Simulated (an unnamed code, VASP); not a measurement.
## TaS2 in two plane-wave programs

One calculation is typed for both programs; each brings its own data sets and cutoff. How far apart do they land? The cell is taken from a series of VASP runs on this material, whose earlier steps may have relaxed, scaled or displaced it; both programs get it as it stands.

Program: the unnamed code. Level of theory: plane waves, with VASP 6.6.1 beside it; band structure at HSE06. Results are calculated unless marked as measured.

## (1) Starting point

It takes space group P6_3/mmc (No. 194, hexagonal). The conventional cell has a = 3.296 Å, b = 3.296 Å, c = 12.255 Å, α = 90.00°, β = 90.00°, γ = 120.00°. Nearest to Ta lie 6 S at 2.46 Å. S has 3 Ta at 2.46 Å nearest. Farther neighbours and most contacts between anions are not listed.

## (2) the unnamed code: band structure, HSE06

The unnamed code runs on its default PAW (the set named soft_2) files.

With cell and atoms fixed, the geometry can't cause a difference; cores, projectors, grids and the points listed under the comparison can.

Contents of input.yaml:

```yaml
crystal:
  lattice:
    - [3.2957885858, 0.0, 0.0]
    - [-1.6478942929, 2.8542366408, 0.0]
    - [0.0, 0.0, 12.2546584145]
  atoms:
    - { symbol: Ta, position: [0.0, 0.0, 0.25] }
    - { symbol: Ta, position: [0.0, 0.0, 0.75] }
    - { symbol: S, position: [0.3333333333, 0.6666666667, 0.1228084195] }
    - { symbol: S, position: [0.6666666667, 0.3333333333, 0.6228084195] }
    - { symbol: S, position: [0.3333333333, 0.6666666667, 0.3771915805] }
    - { symbol: S, position: [0.6666666667, 0.3333333333, 0.8771915805] }
hamiltonian:
  xc: { exchange: pbe, correlation: pbe, exx: { coeff: 0.25, omega: 0.2 } }
  pseudopotentials: { kind: paw }
kpoints:
  mp_grid: { grid: [5, 5, 2] }
  band_path:
    path:
      - [0.0, 0.0, 0.0]
      - [0.4, 0.0, 0.0]
      - [0.4, 0.2, 0.0]
      - [0.2, 0.2, 0.0]
      - [0.0, 0.0, 0.1]
      - [0.0, 0.0, 0.5]
      - [0.4, 0.0, 0.5]
      - [0.4, 0.2, 0.5]
      - [0.2, 0.2, 0.5]
      - [0.5, 0.0, 0.4]
      - [0.33333, 0.33333, 0.0]
      - [0.33333, 0.33333, 0.5]
    npoints: 1
scf:
  occupations: { method: gaussian, width: 0.05 }
  n_extra_bands: 9
output:
  forces: true
  stress: true
  eigenvalues: true
```

Command:

```
dft run input.yaml --threads 4 --pin off --max-ram 9216MiB --backend cpu --events-out ev --progress --plain --runs-dir out
```

Numbers of over 12 decimals in the logs are rounded to 6 here.

Log:

```text
Warning: output.stress: scf.convergence.dr2_threshold = 1e-7 eV (the SCF's general default) is looser than the 6e-10 eV advised for a printed stress (1e-10 eV for each atom of the cell: 6). What an SCF threshold leaves in a stress goes as its square root, and in the free energy as the threshold itself, and one threshold admits the most on a small cell: [figures from the program's tests cut] Set scf.convergence.dr2_threshold to 6e-10 eV or tighter. The threshold is an SCF's pass mark: one that does not reach it within its budget of iterations ends unconverged, or closes short of it on a stop that the run arms, and scf.convergence.dr2_threshold's page says what that costs each kind of run
Warning: output.stress: scf.exx.energy_threshold = 1e-6 eV is looser than the 6e-8 eV advised for a stress under a hybrid functional (1e-8 eV for each atom of the cell: 6). Every SCF of the exchange loop can meet its threshold on dr2 while the loop round them stops early: no threshold on dr2 bounds what that leaves in the stress. Set scf.exx.energy_threshold to 6e-8 eV or tighter. The threshold is the loop's pass mark: a loop that does not reach it within its budget of cycles ends unconverged, and scf.exx.energy_threshold's page has the law
scf.n_extra_bands = 9 over 25 filled bands (N_el = 50.0): the run solves 34 bands
Engine: dft, aarch64-unknown-linux-gnu
Pseudopotentials: kind: paw
Pseudopotential: Ta, paw, valence charge 13, recommended cutoff 420 eV (normal), Ta.paw
Pseudopotential: S, paw, valence charge 6, recommended cutoff 420 eV (normal), S.paw
Functional definition: unnamed
  parameter a_1 = 0.25
  parameter omega_1 = 0.2/angstrom
  exchange = pbe_x + (-a_1)*pbe_x_sr(omega_1) + a_1*exact_x_sr(omega_1)
  correlation = pbe_c
Crystal: 6 atoms, lattice volume = 115.279 Å³
Basis set: ecut = 420 eV, 2321 PW (Γ), exchange–correlation on 48×48×180 points (8 copies of the dense FFT grid, shifted against one another)
Bands: 34, of which v1, the nominal top of the filled ones, is band 25 counted from 1 (24 counted from 0)
Symmetry: 24 space group operations
Space group: P63/mmc (ITA 194), of the structure as read, at distance tolerance 4.9e-5 Å
k-points: 10 of 50
Non-local potential: Ta, projectors of the file, l = 0: 3, l = 1: 2, l = 2: 2, l = 3: 1
Non-local potential: S, projectors of the file, l = 0: 2, l = 1: 2, l = 2: 2
PAW form: soft (Blöchl's): semilocal exchange-correlation on the pseudo side does not see the compensation charge
PAW frozen core: Ta, regenerated for the run's functional, and the local potential with it (the file was generated under x = pbe(κ = 0.804, μ = 0.219515), c = pbe(β = 0.066725))
PAW frozen core: S, regenerated for the run's functional, and the local potential with it (the file was generated under x = pbe(κ = 0.804, μ = 0.219515), c = pbe(β = 0.066725))
PAW one-centre angular grid: Ta, 590 points (default); XC on 64 Gauss nodes
PAW one-centre angular grid: S, 110 points (default); XC on 64 Gauss nodes
Initial density: superposition of atomic densities (neutral atoms: chi_scale 0, normalization atom), corrected by the library's trained network
Initial wavefunctions: pseudopotential atomic-orbital guess
Functional: x = pbe(κ = 0.804, μ = 0.219515), c = pbe(β = 0.066725), warm-up for x = pbe(κ = 0.804, μ = 0.219515) + 0.25 (exact − pbe) at short range (hse, ω = 0.2 Å⁻¹), c = pbe(β = 0.066725)
SCF iter   1: F=—  HF=-23479.064969 eV  |F-HF|=—  |Δ(HF+E_count)|=         —  Δρ=5.19e-3  dr2=3.87e-2  ethr=1.77e-3  ⟨swp⟩=5.5  Hψ=1425  notcnv=0
preconditioner: auto → none  [insulator: Δε(μ)=0.246 eV  Ē_g=8.948 eV  σ=0.050 eV  W_gap=0.70  n_scr=26 (ndim 8)  ℏωp=20.2 eV  f_vac=0.012  D(μ)=2.89/eV (n_scr^D=8)]
SCF iter   2: F=—  HF=-23479.072700 eV  |F-HF|=—  |Δ(HF+E_count)|=   7.73e-3  Δρ=4.28e-3  dr2=6.74e-2  ethr=7.74e-5  ⟨swp⟩=3.8  Hψ=999  notcnv=0
SCF iter   3: F=—  HF=-23479.063430 eV  |F-HF|=—  |Δ(HF+E_count)|=   9.27e-3  Δρ=1.67e-3  dr2=5.95e-3  ethr=7.74e-5  ⟨swp⟩=3.5  Hψ=882  notcnv=0  defer=1
iter 4 solved again at ethr=5.79e-7 eV; its pass at ethr=1.19e-5 eV (dr2=2.90e-4 eV) is discarded
SCF iter   4: F=—  HF=-23479.063948 eV  |F-HF|=—  |Δ(HF+E_count)|=   5.18e-4  Δρ=6.89e-4  dr2=2.49e-4  ethr=5.79e-7  ⟨swp⟩=3.0  Hψ=1265  notcnv=0
eigensolver tolerance schedule: the retry pair's looser diagonalisation over-reported the residual by 0.16 of it (diagonalisation noise at 0.17 of the residual, at the tolerance the schedule requests for it); recorded, not acted on — ethr = c·dr2/N_el stays at c = 1.0e-1
SCF iter   5: F=—  HF=-23479.064412 eV  |F-HF|=—  |Δ(HF+E_count)|=   4.64e-4  Δρ=1.48e-4  dr2=6.68e-6  ethr=4.98e-7  ⟨swp⟩=3.0  Hψ=703  notcnv=0
SCF iter   6: F=—  HF=-23479.064439 eV  |F-HF|=—  |Δ(HF+E_count)|=   2.67e-5  Δρ=1.15e-5  dr2=1.01e-7  ethr=1.34e-8  ⟨swp⟩=3.0  Hψ=760  notcnv=0
SCF iter   7: F=—  HF=-23479.064439 eV  |F-HF|=—  |Δ(HF+E_count)|=   1.63e-7  Δρ=2.17e-6  dr2=1.21e-8  ethr=2.03e-10  ⟨swp⟩=3.7  Hψ=814  notcnv=0
SCF iter   8: F=-23479.064439 eV  HF=-23479.064439 eV  |F-HF|=1.13e-10  |Δ(HF+E_count)|=   2.82e-9  Δρ=2.73e-7  dr2=7.54e-11  ethr=2.42e-11  ⟨swp⟩=3.0  Hψ=682  notcnv=0
SCF 1 converged in 8 iterations: F = -23479.064439 eV  dr2 = 7.54e-11
  greatest PAW one-centre occupation: 0.998 electrons in one spin orbital (limit 2), on the Ta atom at site 1 (counted from 0), in its partial waves of l = 0
Initial density: handed on by an earlier stage of this run
Initial wavefunctions: those handed on with the density
Functional: x = pbe(κ = 0.804, μ = 0.219515) + 0.25 (exact − pbe) at short range (hse, ω = 0.2 Å⁻¹), c = pbe(β = 0.066725)
Exchange kernel: α = 0.2500, screened, ω = 0.2000 Å⁻¹, Wigner–Seitz truncation, v(0) = 1118.1494 eV·Å³, q-mesh 5×5×2, nearest image of the exchange supercell L = 16.48 Å, pair-density grid 15×15×54, without the augmentation charges, whose exchange is taken in its separable form by FFT convolution over the k-point mesh (sized by the pseudopotential files, 20×20×90 at the most), smooth part of the exact exchange by density-matrix convolution
Frozen-core exchange: fock
iter 1 solved again at ethr=2.40e-4 eV; its pass at ethr=1.00e-1 eV (dr2=1.20e-1 eV) is discarded
[...]
preconditioner: auto → none  [insulator: Δε(μ)=0.350 eV  Ē_g=10.432 eV  σ=0.050 eV  W_gap=0.76  n_scr=26 (ndim 8)  ℏωp=20.2 eV  f_vac=0.014  D(μ)=3.26/eV (n_scr^D=26)]
SCF iter   2: F=—  HF=-23482.581062 eV  |F-HF|=—  |Δ(HF+E_count)|=   1.57e-2  Δρ=5.98e-3  dr2=1.57e-1  ethr=2.40e-4  ⟨swp⟩=3.8  Hψ=949  notcnv=0
SCF iter   3: F=—  HF=-23482.544116 eV  |F-HF|=—  |Δ(HF+E_count)|=   3.69e-2  Δρ=2.06e-3  dr2=4.36e-3  ethr=2.40e-4  ⟨swp⟩=3.2  Hψ=850  notcnv=0
SCF iter   4: F=—  HF=-23482.543017 eV  |F-HF|=—  |Δ(HF+E_count)|=   1.10e-3  Δρ=4.77e-4  dr2=1.76e-4  ethr=7.89e-6  ⟨swp⟩=3.0  Hψ=774  notcnv=0
SCF iter   5: F=—  HF=-23482.543086 eV  |F-HF|=—  |Δ(HF+E_count)|=   6.87e-5  Δρ=1.63e-4  dr2=2.47e-5  ethr=2.48e-7  ⟨swp⟩=3.0  Hψ=750  notcnv=0
SCF iter   6: F=-23482.543107 eV  HF=-23482.543107 eV  |F-HF|=6.34e-7  |Δ(HF+E_count)|=   2.12e-5  Δρ=2.93e-5  dr2=2.01e-6  ethr=2.65e-8  ⟨swp⟩=3.6  Hψ=920  notcnv=0
SCF 2 stopped early in 6 iterations: F = -23482.543107 eV  dr2 = 2.01e-6
  Residual-converged pass: ⟨swp⟩=4.0  Hψ=961  notcnv=0  max |occ|·‖R‖ = 6.0e-6 eV (tolerance 6.7e-6 eV)  dr2=2.01e-6  dr2_onsite=1.60e-8  max |Δocc| = 3.5e-9
  greatest PAW one-centre occupation: 0.997 electrons in one spin orbital (limit 2), on the Ta atom at site 1 (counted from 0), in its partial waves of l = 0
hybrid outer 1: dexx = +1.542e-2 eV, tail = 2.00e-5 eV
Exchange kernel: α = 0.2500, screened, ω = 0.2000 Å⁻¹, Wigner–Seitz truncation, v(0) = 1118.1494 eV·Å³, q-mesh 5×5×2, nearest image of the exchange supercell L = 16.48 Å, pair-density grid 15×15×54, without the augmentation charges, whose exchange is taken in its separable form by FFT convolution over the k-point mesh (sized by the pseudopotential files, 20×20×90 at the most), smooth part of the exact exchange by density-matrix convolution
Frozen-core exchange: fock
SCF iter   1: F=—  HF=-23482.542967 eV  |F-HF|=—  |Δ(HF+E_count)|=         —  Δρ=6.83e-5  dr2=2.31e-6  ethr=2.00e-7  ⟨swp⟩=4.4  Hψ=918  notcnv=0
preconditioner: auto → none  [insulator: Δε(μ)=0.361 eV  Ē_g=10.347 eV  σ=0.050 eV  W_gap=0.76  n_scr=26 (ndim 8)  ℏωp=20.2 eV  f_vac=0.014  D(μ)=3.25/eV (n_scr^D=14)]
SCF iter   2: F=—  HF=-23482.542967 eV  |F-HF|=—  |Δ(HF+E_count)|=   3.60e-8  Δρ=3.42e-5  dr2=6.94e-7  ethr=4.36e-9  ⟨swp⟩=3.0  Hψ=707  notcnv=0
SCF iter   3: F=—  HF=-23482.542967 eV  |F-HF|=—  |Δ(HF+E_count)|=   4.95e-8  Δρ=1.53e-5  dr2=9.62e-7  ethr=1.35e-9  ⟨swp⟩=3.1  Hψ=786  notcnv=0
SCF iter   4: F=—  HF=-23482.542967 eV  |F-HF|=—  |Δ(HF+E_count)|=   2.35e-7  Δρ=3.63e-6  dr2=1.59e-8  ethr=1.35e-9  ⟨swp⟩=3.0  Hψ=673  notcnv=0
SCF iter   5: F=-23482.542967 eV  HF=-23482.542967 eV  |F-HF|=3.09e-10  |Δ(HF+E_count)|=   4.09e-9  Δρ=9.29e-7  dr2=6.93e-10  ethr=2.99e-11  ⟨swp⟩=3.3  Hψ=843  notcnv=0
SCF 3 converged in 5 iterations: F = -23482.542967 eV  dr2 = 6.93e-10
  Residual-converged pass: ⟨swp⟩=3.9  Hψ=918  notcnv=0  max |occ|·‖R‖ = 2.6e-7 eV (tolerance 2.7e-7 eV)  dr2=7.06e-10  dr2_onsite=3.13e-11  max |Δocc| = 4.2e-12
hybrid outer 2: dexx = +1.221e-6 eV, tail = 1.11e-8 eV, Δε = 1.75e-3 eV (about 3.99e-5 eV left of the loop's levels), ΔF = 6.46e-4 eV/Å (tail 1.87e-4)
NSCF: frozen V_eff on 12 k-points
hybrid SCF converged: 2 outer / 11 inner (+8 warm-up), last move |dexx| = 1.22e-6 eV, tail = 1.11e-8 eV
Stability not checked: this state was not tested for a lower state beside it, because the functional holds exact exchange (a hybrid, or Hartree-Fock), whose exchange loop this test does not read (fock_operator; see scf.lower_state_search)
Free energy (F): -23482.542967 eV
Frozen-core exchange: fock
Harris-Foulkes:  -23482.542967 eV  (|F-HF|=3.09e-10)
Internal energy: -23482.538916 eV  (E = F + TS)
E sigma→0 (E₀):  -23482.540942 eV
Entropy (-TS):   -0.004051 eV (-0.675 meV/atom)
Fermi energy:    9.846342 eV
--- Per-component energies (eV) ---
  E_band       = -459.610718
  E_kinetic    = 1158.149005
  E_local      = -2899.867178  (includes V_loc(G=0)·N_el)
  E_nonlocal   = 146.350132
  E_hartree    = 1110.659108
  E_xc         = -661.085980
  E_vxc        = -606.539689  (∫ρ·V_xc dr)
  E_exx        = -118.114892  (= α·E_x^exact, valence–valence)
  E_paw        = -19244.142898  (= ΣΔE_a)
  E_vpaw       = -242.792436  (= ΣTr[D̂ρ^β])
  E_aug_tail   = 0.000329  (compensation charges beyond the density's cutoff)
  E_ewald      = -2967.407186
  E_core_change = -7.079354  (= ΣΔE_core)
  E_smearing   = -0.004051  (= −TS)
  E_closure    = -0.000001  (closes the sum)
  Σ components = -23482.542967   (vs F -23482.542967, Δ=-3.64e-12)
--- Forces (eV/Å), atoms counted from 1 ---
  atom   1  Ta     0.00000000    -0.00000000     0.00000000
  atom   2  Ta    -0.00000000     0.00000000    -0.00000000
  atom   3  S     -0.00000000    -0.00000000     0.21185664
  atom   4  S     -0.00000000     0.00000000     0.21185664
  atom   5  S     -0.00000000    -0.00000000    -0.21185664
  atom   6  S      0.00000000     0.00000000    -0.21185664
  max |Σ_I F_I| component: 8.33e-17 eV/Å
--- Stress (GPa, compression-positive) ---
        2.259964       0.000000      -0.000000
        0.000000       2.259964       0.000000
       -0.000000       0.000000       0.164142
  P = ⅓ Tr σ = 1.5614 GPa (15.614 kbar)
--- Band table (eV; the first three rows and the last of 10) ---
  k-point 0: bands = [... 21 lower, 7.8379, 7.8379, 8.7895, 10.4842, 11.6664, 13.3406, 13.3406, 13.5204, ... 5 higher]
  k-point 1: bands = [... 21 lower, 7.8205, 7.8205, 7.8205, 11.2640, 11.2640, 13.3915, 13.3915, 13.3915, ... 5 higher]
  k-point 2: bands = [... 21 lower, 7.0794, 7.4169, 8.6289, 9.8931, 10.2380, 12.8097, 13.2007, 13.4529, ... 5 higher]
  k-point 9: bands = [... 21 lower, 6.0171, 7.2741, 7.2741, 9.9972, 9.9972, 13.2498, 13.2498, 14.4559, ... 5 higher]
```

The job ended after 60 s (4 threads of Arm Neoverse V2, shared host; peak memory 1.5 GiB; 3.6 min of CPU time).

Reading the cycles: dr2 is the Hartree energy of the density residual (eV), the measure of convergence; HF is the Harris–Foulkes estimate of the energy, which meets the free energy F at convergence.

(Part 1 of 2 ends here.)

[Lines on the potential files, build, host, timing and source positions are cut from VASP's logs without a mark.]

[Logs are printed without paths, hosts, clocks, repeated set-up lines and the standing remarks that a program may print on its own settings, such as how far it seeks lower states.]

[Hosts, paths, dates, database ids (printed as entryN), source tags and the programs' standing remarks are cut or masked in the printed files.]
